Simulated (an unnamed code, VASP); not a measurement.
# Cross-check of MoP2 between VASP and the unnamed code, part 2 of 2

Aim: how closely do two programs agree when they are given the same cell, functional and k mesh? The cell is taken from a series of runs on this material, whose earlier steps may have relaxed, scaled, displaced or heated it; both programs get it as it stands.

VASP 6.6.1 and the unnamed code.

So far: Starting point; the unnamed code: relaxation of cell and atoms, PBEsol.

### 3. VASP: relaxation of cell and atoms, PBEsol

Level of this step: PBEsol; plane waves and PAW (Mo_sv, P) (VASP).

The same cell, functional, mesh and smearing now go to VASP, with its own data sets.

Lines of VASP's logs that name or quote its potential files are left out.

Contents of INCAR:

```
SYSTEM = MoP2
PREC = Accurate
ENCUT = 500
EDIFF = 1E-07
NELM = 120
ISMEAR = 1
SIGMA = 0.2
LREAL = .FALSE.
ALGO = Normal
GGA = PS
NBANDS = 30
LASPH = .TRUE.
LORBIT = 11
LWAVE = .FALSE.
LCHARG = .FALSE.
ISIF = 3
IBRION = 2
NSW = 80
EDIFFG = -0.005
GGA_COMPAT = .FALSE.
NELMIN = 4
KPAR = 2
```

Contents of POSCAR:

```
MoP2
1.0
    1.5632390000     -5.5680140000      0.0000000000
    1.5632390000      5.5680140000      0.0000000000
    0.0000000000      0.0000000000      4.9520540000
Mo P
2 4
Direct
    0.9068484742      0.0931515258      0.4976751061
    0.0931515258      0.9068484742      0.9976751061
    0.5699251115      0.4300748885      0.3798451108
    0.4300748885      0.5699251115      0.8798451108
    0.2968121129      0.7031878871      0.1974807828
    0.7031878871      0.2968121129      0.6974807828
```

Contents of KPOINTS:

```
Automatic mesh
0
Gamma
10 10 6
0 0 0
```

Potentials, in the order of the species: Mo_sv and P (PBE family, release 64).

The run is started by

```
> mpirun -np 2 vasp_std
```

Numbers of over 12 decimals in the logs are rounded to 6 here.

The log of the run:

```text
[banner, memory and clock lines left out]
running    2 mpi-ranks, on    1 nodes
 distrk:  each k-point on    1 cores,    2 groups
 distr:  one band on    1 cores,    1 groups

 POSCAR found type information on POSCAR MoP
 POSCAR found :  2 types and       6 ions
|                                                                             |
|               ----> ADVICE to this user running VASP <----                  |
|                                                                             |
|     You enforced a specific xc type in the INCAR file but a different       |
|     [... a line on the potential file left out ...]
|     I HOPE YOU KNOW WHAT YOU ARE DOING!                                     |
|                                                                             |

 LDA part: xc-table for (Slater+PW92), standard interpolation
 POSCAR, INCAR and KPOINTS ok, starting setup
 FFT: planning ... GRIDC
 FFT: planning ... GRID_SOFT
 FFT: planning ... GRID
 WAVECAR not read
 entering main loop
       N       E                     dE             d eps       ncg     rms          rms(c)
DAV:   1     0.375968126675E+03    0.37597E+03   -0.26327E+04  7768   0.149E+03
DAV:   2    -0.333198802958E+02   -0.40929E+03   -0.39500E+03  8632   0.395E+02
DAV:   3    -0.519654364979E+02   -0.18646E+02   -0.18100E+02  9778   0.722E+01
DAV:   4    -0.522763927788E+02   -0.31096E+00   -0.30944E+00  9062   0.899E+00
DAV:   5    -0.522833221209E+02   -0.69293E-02   -0.69235E-02  9420   0.124E+00    0.327E+01
DAV:   6    -0.508087333065E+02    0.14746E+01   -0.12636E+01  8698   0.202E+01    0.842E+00
DAV:   7    -0.504877336703E+02    0.32100E+00   -0.32985E+00  8350   0.102E+01    0.837E+00
DAV:   8    -0.503555883674E+02    0.13215E+00   -0.46778E-01  8570   0.447E+00    0.120E+00
DAV:   9    -0.503554451389E+02    0.14323E-03   -0.44460E-02  9794   0.966E-01    0.394E-01
DAV:  10    -0.503547598507E+02    0.68529E-03   -0.38944E-03  8752   0.412E-01    0.130E-01
DAV:  11    -0.503547267775E+02    0.33073E-04   -0.35124E-04  8764   0.119E-01    0.345E-02
DAV:  12    -0.503547281363E+02   -0.13587E-05   -0.30686E-05  8834   0.314E-02    0.167E-02
DAV:  13    -0.503547270676E+02    0.10686E-05   -0.64125E-06  9004   0.169E-02    0.562E-03
DAV:  14    -0.503547273177E+02   -0.25006E-06   -0.53099E-07  7780   0.457E-03    0.150E-03
DAV:  15    -0.503547272215E+02    0.96167E-07   -0.46987E-08  5580   0.130E-03
   1 F= -.50354727E+02 E0= -.50353963E+02  d E =-.503547E+02
[...]
2 F= -.50354708E+02 E0= -.50354009E+02  d E =0.187831E-04
[...]
3 F= -.50354896E+02 E0= -.50354163E+02  d E =-.169104E-03
[...]
4 F= -.50354931E+02 E0= -.50354231E+02  d E =-.341749E-04
[...]
5 F= -.50354933E+02 E0= -.50354227E+02  d E =-.370110E-04
 curvature:  -0.39 expect dE=-0.441E-05 dE for cont linesearch -0.334E-08
 trial: gam= 0.13215 g(F)=  0.800E-05 g(S)=  0.322E-05 ort =-0.100E-05 (trialstep = 0.858E+00)
 search vector abs. value=  0.130E-04
 bond charge predicted
       N       E                     dE             d eps       ncg     rms          rms(c)
DAV:   1    -0.503549453973E+02   -0.12027E-04   -0.74904E-04  7470   0.210E-01    0.190E-02
DAV:   2    -0.503549413700E+02    0.40273E-05   -0.39130E-05  8962   0.435E-02    0.925E-03
DAV:   3    -0.503549398845E+02    0.14856E-05   -0.32536E-06  8540   0.118E-02    0.432E-03
DAV:   4    -0.503549393983E+02    0.48619E-06   -0.11049E-06  9050   0.720E-03    0.107E-03
DAV:   5    -0.503549393550E+02    0.43260E-07   -0.78005E-08  4776   0.170E-03
   6 F= -.50354939E+02 E0= -.50354235E+02  d E =-.601876E-05
 trial-energy change:   -0.000006  1 .order   -0.000006   -0.000010   -0.000003
 step:   1.2123(harm=  1.2123)  dis= 0.00032  next Energy=   -50.354940 (dE=-0.672E-05)
 reached required accuracy - stopping structural energy minimisation
```

From OUTCAR (step 3):

```text
ion  position               nearest neighbor table
   1  0.907  0.093  0.498-   3 2.47   3 2.47   4 2.47   4 2.47   6 2.47   5 2.48   5 2.48   2 3.23
                             2 3.23
   2  0.093  0.907  0.998-   4 2.47   4 2.47   3 2.47   3 2.47   5 2.47   6 2.48   6 2.48   1 3.23
                             1 3.23
   3  0.570  0.430  0.380-   6 2.16   1 2.47   1 2.47   2 2.47   2 2.47   4 2.93   4 2.93
   4  0.430  0.570  0.880-   5 2.16   2 2.47   2 2.47   1 2.47   1 2.47   3 2.93   3 2.93
   5  0.297  0.703  0.197-   4 2.16   2 2.47   1 2.48   1 2.48
   6  0.703  0.297  0.697-   3 2.16   1 2.47   2 2.48   2 2.48

  LATTYP: Found a base centered orthorhombic cell.
 ALAT       =     3.1264780000
 B/A-ratio  =     3.5618443501
 C/A-ratio  =     1.5839081548

 Subroutine GETGRP returns: Found  4 space group operations
 (whereof  2 operations were pure point group operations)

The static configuration has the point symmetry C_1h.
 The point group associated with its full space group is C_2v.

 Found    124 irreducible k-points:

   k-points           NKPTS =    124   k-points in BZ     NKDIM =    124   number of bands    NBANDS=     30

   dimension x,y,z NGX =    42 NGY =   42 NGZ =   36
   dimension x,y,z NGXF=    84 NGYF=   84 NGZF=   72

   ENCUT  =  500.0 eV  36.75 Ry    6.06 a.u.  10.54 10.54  9.03*2*pi/ulx,y,z

   NELECT =      48.0000    total number of electrons

 k-points in reciprocal lattice and weights: Automatic mesh
   0.00000000  0.00000000  0.00000000       0.002
   0.10000000 -0.00000000  0.00000000       0.007
   0.20000000 -0.00000000  0.00000000       0.007
   0.30000000 -0.00000000  0.00000000       0.007
   0.40000000  0.00000000  0.00000000       0.007
   0.50000000 -0.00000000  0.00000000       0.003
   0.10000000  0.10000000  0.00000000       0.003
   0.20000000  0.10000000  0.00000000       0.007
   0.30000000  0.10000000  0.00000000       0.007
[...]
-0.40000000  0.40000000  0.50000000       0.003
   0.50000000  0.50000000  0.50000000       0.002

 average (electrostatic) potential at core
       1 -70.4278       2 -70.4278       3 -78.2117       4 -78.2117       5 -77.9486
       6 -77.9486

 E-fermi :  10.8953

 k-point     1 :       0.0000    0.0000    0.0000
  band No.  band energies     occupation
    ...
     20       8.6304      2.00000
     21       8.9249      2.00000
     22       9.4963      2.00000
     23       9.7130      2.00000
     24      10.0778      2.00000
     25      11.2962     -0.01576
     26      11.9891     -0.00000
     27      12.2986     -0.00000
     28      12.7843     -0.00000
     29      13.5448     -0.00000
    ...

 k-point     2 :       0.1000   -0.0000    0.0000
  band No.  band energies     occupation
    ...
     20       8.4970      2.00000
     21       8.8271      2.00000
     22       9.4178      2.00000
     23       9.8776      2.00000
     24      10.2711      2.00009
     25      11.5634     -0.00002
     26      12.0009     -0.00000
     27      12.3519     -0.00000
     28      12.8398     -0.00000
     29      13.4680     -0.00000
    ...

 k-point     3 :       0.2000   -0.0000    0.0000
  band No.  band energies     occupation
    ...
     20       8.2306      2.00000
     21       8.5852      2.00000
     22       9.0709      2.00000
     23      10.0466      2.00000
     24      10.6155      2.06361
     25      11.6519     -0.00000
     26      11.8475     -0.00000
     27      12.7903     -0.00000
     28      12.9731     -0.00000
     29      13.7509     -0.00000
    ...

  Total       -0.0000507     -0.0036139      0.0000722      0.0000000      0.0000000      0.0000000
  in kB       -0.0009423     -0.0671040      0.0013409      0.0000000      0.0000000      0.0000000
  external PRESSURE =      -0.0222351 kB  Pullay stress =       0.0000000 kB

  energy-cutoff  :      500.00
  volume of cell :       86.29
      direct lattice vectors                 reciprocal lattice vectors
     1.562815284 -5.574208096  0.000000000     0.319935443 -0.089698840  0.000000000
     1.562815284  5.574208096  0.000000000     0.319935443  0.089698840  0.000000000
     0.000000000  0.000000000  4.952477247     0.000000000  0.000000000  0.201919151

 POSITION                                       TOTAL-FORCE (eV/Angst)
 -----------------------------------------------------------------------------------
      1.56282     -4.53395      2.46472         0.000000     -0.000439     -0.000113
      1.56282      4.53395      4.94095         0.000000      0.000439     -0.000113
      1.56282     -0.78004      1.88185         0.000000      0.003364      0.001707
      1.56282      0.78004      4.35809         0.000000     -0.003364      0.001707
      1.56282      2.26521      0.97735         0.000000      0.001334     -0.001594
      1.56282     -2.26521      3.45359         0.000000     -0.001334     -0.001594
 -----------------------------------------------------------------------------------
    total drift:                               -0.000000     -0.000000     -0.000381

  FREE ENERGIE OF THE ION-ELECTRON SYSTEM (eV)
  ---------------------------------------------------
  free  energy   TOTEN  =       -50.3549393550 eV

  energy  without entropy=      -50.3528275828  energy(sigma->0) =      -50.35423543

 reached required accuracy - stopping structural energy minimisation

 total charge
# of ion       s       p       d       tot
------------------------------------------
    1        2.289   6.211   4.154  12.655
    2        2.289   6.211   4.154  12.655
    3        1.029   1.445   0.000   2.475
    4        1.029   1.445   0.000   2.475
    5        1.039   1.432   0.000   2.471
    6        1.039   1.432   0.000   2.471
--------------------------------------------------
tot          8.716  18.178   8.308  35.201

[... 3 further parts left out ...]
```

CONTCAR:

```
MoP2
   1.00000000000000
     1.5628152835351754   -5.5742080964333942    0.0000000000000000
     1.5628152835351754    5.5742080964333942    0.0000000000000000
     0.0000000000000000    0.0000000000000000    4.9524772473816716
  Mo              P
     2     4
Direct
     0.9066898231160481    0.0933101768839519    0.4976732165415441
     0.0933101768839519    0.9066898231160481    0.9976732165415441
     0.5699684422234477    0.4300315577765526    0.3799819645365970
     0.4300315577765526    0.5699684422234477    0.8799819645365970
     0.2968136168032543    0.7031863831967456    0.1973458186218538
     0.7031863831967456    0.2968136168032543    0.6973458186218537
```

The run keeps the 4 symmetry operations of its start, so it cannot find a distortion of lower symmetry.

### 4. Differences

Known differences besides the potentials themselves: the cutoff is 420 eV in the unnamed code and 500 eV in VASP; the unnamed code makes its cores anew for this functional, VASP keeps those of its PBE data sets; the unnamed code adds a Pulay correction to the stress that steers its cell, VASP none. Total energies have different zeros and are not compared.

Compared:

| quantity | unnamed code | VASP | difference |
| --- | --- | --- | --- |
| volume (Å³) | 86.18 | 86.29 | -0.12 % |
| edge a after relaxation, in the typed setting (Å) | 5.787 | 5.789 | -0.04 % |
| edge c after relaxation, in the typed setting (Å) | 4.951 | 4.952 | -0.03 % |

### 5. What came out

| Quantity | Value |
| --- | --- |
| difference in volume (relaxation of cell and atoms, PBEsol) | -0.12 % |

The difference in volume is -0.12 % (relaxation of cell and atoms, PBEsol), within the 1.2 % picked in this series as the mark of a large difference, as far as the stopping tolerances let one tell. Such differences can come from data sets, numerical settings and the points named under the comparisons, not from the functional's error against experiment.

[Lines on the potential files, build, host, timing and source positions are cut from VASP's logs without a mark.]

[Logs are printed without paths, hosts, clocks, repeated set-up lines and the standing remarks that a program may print on its own settings, such as how far it seeks lower states.]

[Hosts, paths, dates, database ids (printed as entryN), source tags and the programs' standing remarks are cut or masked in the printed files.]

[VASP runs that did not converge can be left out without a line of their own.]
